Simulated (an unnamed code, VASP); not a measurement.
# Cross-check of Sb2Se3 (Antimonselite) between VASP and the unnamed code, part 2 of 2

Wanted: the spread between two codes on one cell, functional and k mesh. The cell is taken from a series of runs on this material, whose earlier steps may have relaxed, scaled, displaced or heated it; both programs get it as it stands.

VASP 6.6.1 and the unnamed code.

So far: Starting point; VASP: relaxation of cell and atoms, PBE.

## (2) VASP: relaxation of cell and atoms, PBE (continued)

Level of this step: PBE; plane waves and PAW (Sb, Se) (VASP).

Numbers of over 12 decimals in the logs are rounded to 6 here.

OUTCAR, selected parts (step 2):

```text
ion  position               nearest neighbor table
   1  0.036  0.250  0.332-  17 2.70  13 2.71  13 2.71  10 3.24  10 3.24  14 3.26
   2  0.964  0.750  0.668-  18 2.70  14 2.71  14 2.71   9 3.24   9 3.24  13 3.26
   3  0.464  0.750  0.832-  19 2.70  15 2.71  15 2.71  12 3.24  12 3.24  16 3.26
   4  0.536  0.250  0.168-  20 2.70  16 2.71  16 2.71  11 3.24  11 3.24  15 3.26
   5  0.137  0.750  0.037-  10 2.62  17 2.82  17 2.82   9 3.04   9 3.04
   6  0.863  0.250  0.963-   9 2.62  18 2.82  18 2.82  10 3.04  10 3.04
   7  0.363  0.250  0.537-  12 2.62  19 2.82  19 2.82  11 3.04  11 3.04
   8  0.637  0.750  0.463-  11 2.62  20 2.82  20 2.82  12 3.04  12 3.04
   9  0.047  0.250  0.867-   6 2.62   5 3.04   5 3.04   2 3.24   2 3.24
  10  0.953  0.750  0.133-   5 2.62   6 3.04   6 3.04   1 3.24   1 3.24
  11  0.453  0.750  0.367-   8 2.62   7 3.04   7 3.04   4 3.24   4 3.24
  12  0.547  0.250  0.633-   7 2.62   8 3.04   8 3.04   3 3.24   3 3.24
  13  0.127  0.750  0.452-   1 2.71   1 2.71   2 3.26
  14  0.873  0.250  0.548-   2 2.71   2 2.71   1 3.26
  15  0.373  0.250  0.952-   3 2.71   3 2.71   4 3.26
  16  0.627  0.750  0.048-   4 2.71   4 2.71   3 3.26
  17  0.204  0.250  0.191-   1 2.70   5 2.82   5 2.82
  18  0.796  0.750  0.809-   2 2.70   6 2.82   6 2.82
  19  0.296  0.750  0.691-   3 2.70   7 2.82   7 2.82
  20  0.704  0.250  0.309-   4 2.70   8 2.82   8 2.82

  LATTYP: Found a simple orthorhombic cell.
 ALAT       =     4.0317541214
 B/A-ratio  =     2.8638188017
 C/A-ratio  =     3.1829162770

 Subroutine GETGRP returns: Found  8 space group operations
 (whereof  2 operations were pure point group operations)

The static configuration has the point symmetry S_2 .
 The point group associated with its full space group is D_2h.

 Found     16 irreducible k-points:

   k-points           NKPTS =     16   k-points in BZ     NKDIM =     16   number of bands    NBANDS=     76

   dimension x,y,z NGX =    96 NGY =   30 NGZ =   84
   dimension x,y,z NGXF=   192 NGYF=   60 NGZF=  168

   ENCUT  =  500.0 eV  36.75 Ry    6.06 a.u.  23.40  7.35 21.05*2*pi/ulx,y,z

   NELECT =     112.0000    total number of electrons

 k-points in reciprocal lattice and weights: Automatic mesh
   0.00000000  0.00000000  0.00000000       0.042
   0.50000000  0.00000000  0.00000000       0.042
   0.00000000  0.16666667  0.00000000       0.083
   0.50000000  0.16666667  0.00000000       0.083
   0.00000000  0.33333333  0.00000000       0.083
   0.50000000  0.33333333  0.00000000       0.083
   0.00000000  0.50000000  0.00000000       0.042
   0.50000000  0.50000000  0.00000000       0.042
   0.00000000  0.00000000  0.50000000       0.042
[...]
0.00000000  0.50000000  0.50000000       0.042
   0.50000000  0.50000000  0.50000000       0.042

 average (electrostatic) potential at core
       1 -89.3434       2 -89.3434       3 -89.3434       4 -89.3434       5 -89.3521
       6 -89.3521       7 -89.3521       8 -89.3521       9 -54.1358      10 -54.1358
      11 -54.1358      12 -54.1358      13 -54.0906      14 -54.0906      15 -54.0906
      16 -54.0906      17 -54.2153      18 -54.2153      19 -54.2153      20 -54.2153

 E-fermi :   4.1718

 k-point     1 :       0.0000    0.0000    0.0000
  band No.  band energies     occupation
    ...
     52       2.9921      2.00000
     53       3.3642      2.00000
     54       3.5445      2.00000
     55       3.5477      2.00000
     56       3.6575      2.00000
     57       4.8121      0.00000
     58       4.9864      0.00000
     59       5.0463      0.00000
     60       5.0980      0.00000
     61       5.3957      0.00000
    ...

 k-point     2 :       0.5000    0.0000    0.0000
  band No.  band energies     occupation
    ...
     52       3.0609      2.00000
     53       3.4203      2.00000
     54       3.4203      2.00000
     55       3.7462      2.00000
     56       3.7462      2.00000
     57       4.7518      0.00000
     58       4.7518      0.00000
     59       5.1096      0.00000
     60       5.1096      0.00000
     61       5.4981      0.00000
    ...

 k-point     3 :       0.0000    0.1667    0.0000
  band No.  band energies     occupation
    ...
     52       3.1187      2.00000
     53       3.3688      2.00000
     54       3.3692      2.00000
     55       3.4569      2.00000
     56       3.5040      2.00000
     57       4.8900      0.00000
     58       5.1044      0.00000
     59       5.3188      0.00000
     60       5.6705      0.00000
     61       5.7625      0.00000
    ...

  Total        0.0397246      0.0200897      0.0263177      0.0000000     -0.0000000      0.0000000
  in kB        0.1067633      0.0539927      0.0707310      0.0000000     -0.0000000      0.0000000
  external PRESSURE =       0.0771623 kB  Pullay stress =       0.0000000 kB

  energy-cutoff  :      500.00
  volume of cell :      596.14
      direct lattice vectors                 reciprocal lattice vectors
    12.837396608  0.000000000  0.000000000     0.077897414  0.000000000  0.000000000
     0.000000000  4.030038041  0.000000000     0.000000000  0.248136616  0.000000000
     0.000000000 -0.000000000 11.522920294     0.000000000 -0.000000000  0.086783556

 POSITION                                       TOTAL-FORCE (eV/Angst)
 -----------------------------------------------------------------------------------
      0.45666      1.00751      3.82397        -0.001973      0.000000     -0.001214
     12.38074      3.02253      7.69895         0.001973     -0.000000      0.001214
      5.96204      3.02253      9.58543         0.001973      0.000000     -0.001214
      6.87536      1.00751      1.93749        -0.001973     -0.000000      0.001214
      1.76388      3.02253      0.42291         0.001572     -0.000000      0.002008
     11.07351      1.00751     11.10002        -0.001572      0.000000     -0.002008
      4.65482      1.00751      6.18437        -0.001572     -0.000000      0.002008
      8.18258      3.02253      5.33856         0.001572      0.000000     -0.002008
      0.60816      1.00751      9.98709        -0.001927      0.000000     -0.000385
     12.22923      3.02253      1.53583         0.001927     -0.000000      0.000385
      5.81053      3.02253      4.22563         0.001927      0.000000     -0.000385
      7.02686      1.00751      7.29729        -0.001927     -0.000000      0.000385
      1.63774      3.02253      5.21334         0.000363     -0.000000      0.001361
     11.19966      1.00751      6.30958        -0.000363      0.000000     -0.001361
      4.78096      1.00751     10.97480        -0.000363     -0.000000      0.001361
      8.05643      3.02253      0.54812         0.000363      0.000000     -0.001361
      2.62158      1.00751      2.20065         0.001474     -0.000000      0.001019
     10.21582      3.02253      9.32227        -0.001474      0.000000     -0.001019
      3.79712      3.02253      7.96211        -0.001474     -0.000000      0.001019
      9.04028      1.00751      3.56081         0.001474      0.000000     -0.001019
 -----------------------------------------------------------------------------------
    total drift:                               -0.000000     -0.000000      0.000000

  FREE ENERGIE OF THE ION-ELECTRON SYSTEM (eV)
  ---------------------------------------------------
  free  energy   TOTEN  =       -80.4153322616 eV

  energy  without entropy=      -80.4153322616  energy(sigma->0) =      -80.41533226

 reached required accuracy - stopping structural energy minimisation

 total charge
# of ion       s       p       d       tot
------------------------------------------
    1        1.292   0.930   0.055   2.277
    2        1.292   0.930   0.055   2.277
    3        1.292   0.930   0.055   2.277
    4        1.292   0.930   0.055   2.277
    5        1.292   0.928   0.056   2.277
    6        1.292   0.928   0.056   2.277
    7        1.292   0.928   0.056   2.277
    8        1.292   0.928   0.056   2.277
    9        1.482   2.285   0.026   3.793
   10        1.482   2.285   0.026   3.793
   11        1.482   2.285   0.026   3.793
   12        1.482   2.285   0.026   3.793
   13        1.482   2.277   0.023   3.781
   14        1.482   2.277   0.023   3.781
   15        1.482   2.277   0.023   3.781
   16        1.482   2.277   0.023   3.781
   17        1.487   2.271   0.027   3.784
   18        1.487   2.271   0.027   3.784
   19        1.487   2.271   0.027   3.784
   20        1.487   2.271   0.027   3.784
--------------------------------------------------
tot         28.137  34.763   0.746  63.646

[... 3 further parts left out ...]
```

CONTCAR:

```
Sb2Se3
   1.00000000000000
    12.8373966076370571    0.0000000000000000    0.0000000000000000
     0.0000000000000000    4.0300380410521264    0.0000000000000000
     0.0000000000000000   -0.0000000000000000   11.5229202943886051
  Sb              Se
     8    12
Direct
     0.0355727028528344    0.2500000000000000    0.3318578196962712
     0.9644272971471658    0.7500000000000000    0.6681421803037288
     0.4644272971471656    0.7500000000000000    0.8318578196962712
     0.5355727028528342    0.2500000000000000    0.1681421803037289
     0.1374018570254718    0.7500000000000000    0.0367012042404311
     0.8625981429745281    0.2500000000000000    0.9632987957595689
     0.3625981429745281    0.2500000000000000    0.5367012042404311
     0.6374018570254719    0.7500000000000000    0.4632987957595689
     0.0473744066103119    0.2500000000000000    0.8667154111610768
     0.9526255933896881    0.7500000000000000    0.1332845888389232
     0.4526255933896881    0.7500000000000000    0.3667154111610768
     0.5473744066103119    0.2500000000000000    0.6332845888389232
     0.1275754210674640    0.7500000000000000    0.4524325437436412
     0.8724245789325358    0.2500000000000000    0.5475674562563589
     0.3724245789325361    0.2500000000000000    0.9524325437436411
     0.6275754210674642    0.7500000000000000    0.0475674562563589
     0.2042142893939790    0.2500000000000000    0.1909802288566810
     0.7957857106060211    0.7500000000000000    0.8090197711433190
     0.2957857106060210    0.7500000000000000    0.6909802288566810
     0.7042142893939789    0.2500000000000000    0.3090197711433189
```

The run keeps the 8 symmetry operations of its start, so it cannot find a distortion of lower symmetry.

## (3) the unnamed code: relaxation of cell and atoms, PBE

The unnamed code runs on its default PAW (the set named soft_2) files.

The same cell, functional, mesh and smearing now go to the unnamed code, which takes its cutoff from its data sets.

Input file input.yaml:

```yaml
crystal:
  lattice:
    - [12.8327358178, 0.0, 0.0]
    - [0.0, 4.0317541214, 0.0]
    - [0.0, 0.0, 11.5462132565]
  atoms:
    - { symbol: Sb, position: [0.0360081343, 0.25, 0.331876938] }
    - { symbol: Sb, position: [0.9639918657, 0.75, 0.668123062] }
    - { symbol: Sb, position: [0.4639918657, 0.75, 0.831876938] }
    - { symbol: Sb, position: [0.5360081343, 0.25, 0.168123062] }
    - { symbol: Sb, position: [0.1371789281, 0.75, 0.0370271686] }
    - { symbol: Sb, position: [0.8628210719, 0.25, 0.9629728314] }
    - { symbol: Sb, position: [0.3628210719, 0.25, 0.5370271686] }
    - { symbol: Sb, position: [0.6371789281, 0.75, 0.4629728314] }
    - { symbol: Se, position: [0.0474676659, 0.25, 0.8670577279] }
    - { symbol: Se, position: [0.9525323341, 0.75, 0.1329422721] }
    - { symbol: Se, position: [0.4525323341, 0.75, 0.3670577279] }
    - { symbol: Se, position: [0.5474676659, 0.25, 0.6329422721] }
    - { symbol: Se, position: [0.1274769138, 0.75, 0.4521529431] }
    - { symbol: Se, position: [0.8725230862, 0.25, 0.5478470569] }
    - { symbol: Se, position: [0.3725230862, 0.25, 0.9521529431] }
    - { symbol: Se, position: [0.6274769138, 0.75, 0.0478470569] }
    - { symbol: Se, position: [0.2041653553, 0.25, 0.1909280723] }
    - { symbol: Se, position: [0.7958346447, 0.75, 0.8090719277] }
    - { symbol: Se, position: [0.2958346447, 0.75, 0.6909280723] }
    - { symbol: Se, position: [0.7041653553, 0.25, 0.3090719277] }
kpoints:
  mp_grid: { grid: [2, 6, 2] }
hamiltonian:
  xc: pbe
scf:
  occupations: { method: gaussian, width: 0.02 }
output:
  forces: true
  stress: true
  eigenvalues: true
relax:
  adjacent_minimum: "off"
  f_tol: 0.005
  max_steps: 80
  cell: { stress_tol: 0.05 }
```

Started as:

```sh
$ dft run input.yaml --threads 16 --pin off --max-ram 61440MiB --backend cuda --events-out ev --progress --plain --runs-dir out --max-vram 78GiB
```

What it wrote:

```text
Engine: dft, aarch64-unknown-linux-gnu
Pseudopotentials: kind: paw
Pseudopotential: Sb, paw, valence charge 15, recommended cutoff 420 eV (normal), Sb.paw
Pseudopotential: Se, paw, valence charge 16, recommended cutoff 420 eV (normal), Se.paw
Functional definition: PBE
  parameter kappa = 0.804
  parameter beta = 0.066725
  exchange = pbe_x(kappa = kappa, mu = beta*pi^2/3)
  correlation = pbe_c(beta = beta)
device memory: the entry about to start is reckoned to put 25.1 GiB on a device that reports 127.9 GiB free (of which the cap on the GPU budget leaves the run 78.0 GiB)
GPU FFT provider: cuFFT
GPU libraries: cuBLAS 13.8.1, cuFFT 12.4.0, cuSOLVER 12.3.2
[...]
Basis set: ecut = 420 eV, 11717 PW (Γ), exchange–correlation on 180×54×160 points (8 copies of the dense FFT grid, shifted against one another)
[...]
k-points: 16 of 24
[...]
- { symbol: Se, position: [0.872523, 0.25, 0.5478470569] }
    - { symbol: Se, position: [0.372523, 0.25, 0.9521529431] }
    - { symbol: Se, position: [0.627477, 0.75, 0.0478470569] }
    - { symbol: Se, position: [0.204165, 0.25, 0.1909280723] }
    - { symbol: Se, position: [0.795835, 0.75, 0.8090719277] }
    - { symbol: Se, position: [0.295835, 0.75, 0.6909280723] }
    - { symbol: Se, position: [0.704165, 0.25, 0.3090719277] }
```

Elapsed: 4.1 s, on 1 × NVIDIA GB200 (shared by up to 2 runs) with 16 threads of Arm Neoverse V2, shared host; peak memory 1.3 GiB.

## (4) Comparison

Known differences besides the potentials themselves: the data sets hold 312 valence electrons in the unnamed code (on its default PAW (the set named soft_2) files) and 112 in VASP; the cutoff is 420 eV in the unnamed code and 500 eV in VASP. Total energies have different zeros and are not compared.

Both answers:

```tsv
quantity	unnamed code	VASP	difference
volume (Å³)	597.38	596.14	+0.21 %
edge a after relaxation, in the typed setting (Å)	12.833	12.837	-0.04 %
edge b after relaxation, in the typed setting (Å)	4.032	4.030	+0.04 %
edge c after relaxation, in the typed setting (Å)	11.546	11.523	+0.20 %
```

## (5) Outcome

```yaml
difference_in_volume_relaxation_of_cell_and_atoms_pbe: 0.21 %
```

What this shows: The difference in volume is 0.21 % (relaxation of cell and atoms, PBE), within the 1.2 % picked in this series as the mark of a large difference, as far as the stopping tolerances let one tell. The data sets hold unlike numbers of valence electrons (312 in the unnamed code and 112 in VASP), so part of the differences may come from the potentials. How closely two codes agree says nothing of how well the functional describes the real material.

[Lines on the potential files, build, host, timing and source positions are cut from VASP's logs without a mark.]

[Logs are printed without paths, hosts, clocks, repeated set-up lines and the standing remarks that a program may print on its own settings, such as how far it seeks lower states.]

[Hosts, paths, dates, database ids (printed as entryN), source tags and the programs' standing remarks are cut or masked in the printed files.]

[VASP runs that did not converge can be left out without a line of their own.]
